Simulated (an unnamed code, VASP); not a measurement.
# BAs in two plane-wave programs, part 2 of 2

One calculation is typed for both programs; each brings its own data sets. How far apart do they land? Of the first pair: The cell is taken from a series of runs on this material, whose earlier steps may have relaxed, scaled, displaced or heated it; both programs get it as it stands.

VASP 6.6.1 and the unnamed code.

So far: Set-up; VASP: relaxation of cell and atoms, PBEsol; the unnamed code: relaxation of cell and atoms, PBEsol; Side by side; the unnamed code: elastic constants, PBEsol, pair 2.

## (6) VASP: elastic constants, PBEsol, pair 2

Level of this step: PBEsol; plane waves and PAW (B, As) (VASP).

The same cell, functional, mesh and smearing now go to VASP, with its own data sets.

File INCAR:

```
SYSTEM = BAs
PREC = Accurate
ENCUT = 500
EDIFF = 1E-08
NELM = 120
ISMEAR = 0
SIGMA = 0.02
LREAL = .FALSE.
ALGO = Normal
GGA = PS
NBANDS = 10
LORBIT = 11
LWAVE = .FALSE.
LCHARG = .FALSE.
ISIF = 3
IBRION = 6
NFREE = 2
POTIM = 0.015
NSW = 1
LASPH = .TRUE.
GGA_COMPAT = .FALSE.
EFERMI = MIDGAP
KPAR = 2
```

File POSCAR:

```
BAs
1.0
    0.0000000000      2.3839412789      2.3839412789
    2.3839412789      0.0000000000      2.3839412789
    2.3839412789      2.3839412789      0.0000000000
B As
1 1
Direct
    0.0000000000      0.0000000000      0.0000000000
    0.2500000000      0.2500000000      0.2500000000
```

File KPOINTS:

```
Automatic mesh
0
Gamma
8 8 8
0 0 0
```

The projector-augmented-wave data sets are B and As (PBE family, release 64).

Started as:

```console
> mpirun -np 2 vasp_std
```

Numbers of over 12 decimals in the logs are rounded to 6 here.

What it wrote:

```text
[banner, memory and clock lines left out]
running    2 mpi-ranks, on    1 nodes
[...]
[... a notice as in an earlier step ...]

 LDA part: xc-table for (Slater+PW92), standard interpolation
 POSCAR, INCAR and KPOINTS ok, starting setup
[...]
entering main loop
       N       E                     dE             d eps       ncg     rms          rms(c)
DAV:   1     0.120640938309E+02    0.12064E+02   -0.36878E+03   580   0.688E+02
DAV:   2    -0.121072309851E+02   -0.24171E+02   -0.23062E+02   812   0.104E+02
DAV:   3    -0.128180875786E+02   -0.71086E+00   -0.70828E+00   688   0.175E+01
DAV:   4    -0.128201647909E+02   -0.20772E-02   -0.20771E-02   700   0.104E+00
[...]
DAV:  13    -0.122008040667E+02   -0.35903E-07   -0.35172E-08   688   0.140E-03    0.124E-03
DAV:  14    -0.122008041234E+02   -0.56685E-07   -0.78227E-09   406   0.488E-04    0.105E-04
DAV:  15    -0.122008041236E+02   -0.14990E-09   -0.34961E-10   346   0.164E-04
   1 F= -.12200804E+02 E0= -.12200804E+02  d E =0.000000E+00
[... from here on, the cycles between the ionic steps are left out ...]
   2 F= -.12197752E+02 E0= -.12197752E+02  d E =0.000000E+00
   3 F= -.12193175E+02 E0= -.12193175E+02  d E =0.000000E+00
   8 F= -.12197539E+02 E0= -.12197539E+02  d E =0.000000E+00
   9 F= -.12197539E+02 E0= -.12197539E+02  d E =0.000000E+00
  10 F= -.12197539E+02 E0= -.12197539E+02  d E =0.000000E+00
  11 F= -.12197539E+02 E0= -.12197539E+02  d E =0.000000E+00
  12 F= -.12197539E+02 E0= -.12197539E+02  d E =0.000000E+00
  13 F= -.12197539E+02 E0= -.12197539E+02  d E =0.000000E+00
  14 F= -.12198910E+02 E0= -.12198910E+02  d E =0.000000E+00
  15 F= -.12198910E+02 E0= -.12198910E+02  d E =0.000000E+00
  16 F= -.12198910E+02 E0= -.12198910E+02  d E =0.000000E+00
  17 F= -.12198910E+02 E0= -.12198910E+02  d E =0.000000E+00
 Finite differences progress:
  Degree of freedom:   8/  8
  Displacement:        2/  2
  Total:              16/ 16
```

Hardware: 2 MPI ranks of Intel Xeon Platinum 8259CL at 2.50GHz (Skylake/Cascade Lake), shared host.

From OUTCAR (step 6):

```text
  Total        0.1494806      0.1530876      0.1530876      0.0000000      0.1171618      0.0000000
  in kB        8.8385017      9.0517817      9.0517817      0.0000000      6.9275531      0.0000000
  external PRESSURE =       8.9806884 kB  Pullay stress =       0.0000000 kB

 POSITION                                       TOTAL-FORCE (eV/Angst)
 -----------------------------------------------------------------------------------
      0.00000      0.00000      0.00000        -0.252542      0.000000      0.000000
      1.17697      1.19197      1.19197         0.252542     -0.000000     -0.000000
 -----------------------------------------------------------------------------------
    total drift:                                0.000011     -0.000000     -0.000000

  FREE ENERGIE OF THE ION-ELECTRON SYSTEM (eV)
  ---------------------------------------------------
  free  energy   TOTEN  =       -12.1989098675 eV

  energy  without entropy=      -12.1989098675  energy(sigma->0) =      -12.19890987

[... 1 part as in an earlier step ...]

[... 2 further parts left out ...]
[key lines of the parts left out:]
E-fermi :   6.7038
```

The last energy, forces, stress and levels in OUTCAR belong to the last displaced cell, not to the cell of POSCAR.

Levels, forces or a CONTCAR printed for this step are those of its last displaced cell, not of the structure at rest.

## (7) Comparison

What differs besides the data sets and the points named for the pairs above, as far as they apply: the data sets hold 18 valence electrons in the unnamed code (on its default PAW (the set named soft_2) files) and 8 in VASP; VASP takes each elastic constant from one size of strain, the unnamed code from those that its log lists. Total energies have different zeros and are not compared.

Compared:

```csv
quantity,unnamed code,VASP,difference
C11 (GPa),277.7,279.8,-0.75 %
C22 (GPa),277.7,279.8,-0.75 %
C33 (GPa),277.7,279.8,-0.75 %
C12 (GPa),72.0,75.4,-4.59 %
C13 (GPa),72.0,75.4,-4.59 %
C23 (GPa),72.0,75.4,-4.59 %
C44 (GPa),149.9,150.3,-0.29 %
C55 (GPa),149.9,150.3,-0.29 %
C66 (GPa),149.9,150.3,-0.29 %
```

## (8) the unnamed code: elastic constants, PBEsol, pair 3

Elastic constants are differences of stresses under small strains, so they test the stress and the mesh. The cell compared in this pair holds 27.25 Å³, against 27.10 Å³ for the pair before.

The structure shown comes from an earlier run, which isn't shown and may have moved the atoms alone.

File input.yaml:

```yaml
crystal:
  lattice:
    - [0.0, 2.3885, 2.3885]
    - [2.3885, 0.0, 2.3885]
    - [2.3885, 2.3885, 0.0]
  atoms:
    - { symbol: B, position: [0.0, 0.0, 0.0] }
    - { symbol: As, position: [0.25, 0.25, 0.25] }
kpoints:
  mp_grid: { grid: [8, 8, 8] }
hamiltonian:
  xc: pbesol
scf:
  occupations: { method: gaussian, width: 0.02 }
output:
  forces: true
  stress: true
  eigenvalues: true
elastic:
  mode: relaxed_ion
  stencil: two_point
```

Started as:

```console
> dft run input.yaml --threads 4 --pin off --max-ram 8192MiB --backend cpu --events-out ev --progress --plain --runs-dir out
```

What it wrote:

```text
[...]
Crystal: 2 atoms, lattice volume = 27.252 Å³
Basis set: ecut = 420 eV, 531 PW (Γ), exchange–correlation on 48×48×48 points (8 copies of the dense FFT grid, shifted against one another)
Bands: 13, of which v1, the nominal top of the filled ones, is band 9 counted from 1 (8 counted from 0)
Symmetry: 24 space group operations
[...]
k-points: 29 of 512 (time reversal used)
[...]
2.000e-3       1.3430       -4965.7643406       5   11418    544   relax 0 steps, max|allowed force component| 1.04e-16 eV/Å
[...]
δ    σ_23 (GPa)             F (eV)   n_scf  n_hpsi   n_pw
    -2.000e-3      -0.2964       -4965.7646558       3   14174    544   relax 3 steps, max|allowed force component| 1.95e-8 eV/Å
     2.000e-3       0.2964       -4965.7646558       3   14232    544   relax 2 steps, max|allowed force component| 2.01e-8 eV/Å
[key lines of the parts left out:]
SCF converged after 8 iterations
Free energy (F): -4965.764714 eV
Fermi energy:    11.585786 eV
P = ⅓ Tr σ = -0.7969 GPa (-7.969 kbar)
```

Elapsed: 17 s, on 4 threads of Arm Neoverse V1, overloaded host; peak memory 0.36 GiB.

## (9) VASP: elastic constants, PBEsol, pair 3

The same cell, functional, mesh and smearing now go to VASP, with its own data sets.

INCAR is that of step 6.

File POSCAR:

```
BAs
1.0
    0.0000000000      2.3885000000      2.3885000000
    2.3885000000      0.0000000000      2.3885000000
    2.3885000000      2.3885000000      0.0000000000
B As
1 1
Direct
    0.0000000000      0.0000000000      0.0000000000
    0.2500000000      0.2500000000      0.2500000000
```

KPOINTS is that of step 6.

Started as:

```console
> mpirun -np 2 vasp_std
```

What it wrote:

```text
[... set-up lines as in an earlier step ...]
 entering main loop
       N       E                     dE             d eps       ncg     rms          rms(c)
[... 12 cycles as in an earlier step ...]
DAV:  13    -0.122012891076E+02   -0.36640E-07   -0.35693E-08   696   0.141E-03    0.121E-03
DAV:  14    -0.122012891640E+02   -0.56441E-07   -0.77684E-09   406   0.488E-04    0.965E-05
DAV:  15    -0.122012891642E+02   -0.17832E-09   -0.34880E-10   354   0.164E-04
   1 F= -.12201289E+02 E0= -.12201289E+02  d E =0.000000E+00
[... from here on, the cycles between the ionic steps are left out ...]
   2 F= -.12196208E+02 E0= -.12196208E+02  d E =0.000000E+00
   3 F= -.12195781E+02 E0= -.12195781E+02  d E =0.000000E+00
   8 F= -.12198058E+02 E0= -.12198058E+02  d E =0.000000E+00
   9 F= -.12198058E+02 E0= -.12198058E+02  d E =0.000000E+00
  10 F= -.12198058E+02 E0= -.12198058E+02  d E =0.000000E+00
  11 F= -.12198058E+02 E0= -.12198058E+02  d E =0.000000E+00
  12 F= -.12198058E+02 E0= -.12198058E+02  d E =0.000000E+00
  13 F= -.12198058E+02 E0= -.12198058E+02  d E =0.000000E+00
  14 F= -.12199417E+02 E0= -.12199417E+02  d E =0.000000E+00
  15 F= -.12199417E+02 E0= -.12199417E+02  d E =0.000000E+00
  16 F= -.12199417E+02 E0= -.12199417E+02  d E =0.000000E+00
  17 F= -.12199417E+02 E0= -.12199417E+02  d E =0.000000E+00
 Finite differences progress:
  Degree of freedom:   8/  8
  Displacement:        2/  2
  Total:              16/ 16
```

OUTCAR, selected parts (step 9):

```text
  Total        0.0111358      0.0146554      0.0146554      0.0000000      0.1134852      0.0000000
  in kB        0.6546766      0.8615953      0.8615953      0.0000000      6.6718184      0.0000000
  external PRESSURE =       0.7926224 kB  Pullay stress =       0.0000000 kB

 POSITION                                       TOTAL-FORCE (eV/Angst)
 -----------------------------------------------------------------------------------
      0.00000      0.00000      0.00000        -0.249640      0.000000      0.000000
      1.17925      1.19425      1.19425         0.249640      0.000000      0.000000
 -----------------------------------------------------------------------------------
    total drift:                                0.000002     -0.000000     -0.000000

  FREE ENERGIE OF THE ION-ELECTRON SYSTEM (eV)
  ---------------------------------------------------
  free  energy   TOTEN  =       -12.1994167103 eV

  energy  without entropy=      -12.1994167103  energy(sigma->0) =      -12.19941671

[... 1 part as in an earlier step ...]

[... 2 further parts left out ...]
[key lines of the parts left out:]
E-fermi :   6.6430
```

Levels, forces or a CONTCAR printed for this step are those of its last displaced cell, not of the structure at rest.

## (10) Comparison

What differs besides the data sets and the points named for the pairs above, as far as they apply: the data sets hold 18 valence electrons in the unnamed code (on its default PAW (the set named soft_2) files) and 8 in VASP. Total energies have different zeros and are not compared.

Both answers:

```csv
quantity,unnamed code,VASP,difference
C11 (GPa),273.6,276.6,-1.07 %
C22 (GPa),273.6,276.6,-1.07 %
C33 (GPa),273.6,276.6,-1.07 %
C12 (GPa),69.0,73.2,-5.83 %
C13 (GPa),69.0,73.2,-5.83 %
C23 (GPa),69.0,73.2,-5.83 %
C44 (GPa),148.2,148.7,-0.31 %
C55 (GPa),148.2,148.7,-0.31 %
C66 (GPa),148.2,148.7,-0.31 %
```

## (11) Summary of results

| Item | Value |
| --- | --- |
| difference in volume (relaxation of cell and atoms, PBEsol) | -0.65 % |
| difference in C12 (elastic constants, PBEsol, pair 2) | -4.6 % |
| difference in C12 (elastic constants, PBEsol, pair 3) | -5.8 % |

**Reading.** The difference in C12 is -5.8 % (elastic constants, PBEsol, pair 3), beyond the 5 % picked in this series as the mark of a large difference. The data sets hold unlike numbers of valence electrons (18 in the unnamed code and 8 in VASP), so part of the differences may come from the potentials. How closely two codes agree says nothing of how well the functional describes the real material.

[Lines on the potential files, build, host, timing and source positions are cut from VASP's logs without a mark.]

[Logs are printed without paths, hosts, clocks, repeated set-up lines and the standing remarks that a program may print on its own settings, such as how far it seeks lower states.]

[Hosts, paths, dates, database ids (printed as entryN), source tags and the programs' standing remarks are cut or masked in the printed files.]

[VASP runs that did not converge can be left out without a line of their own.]
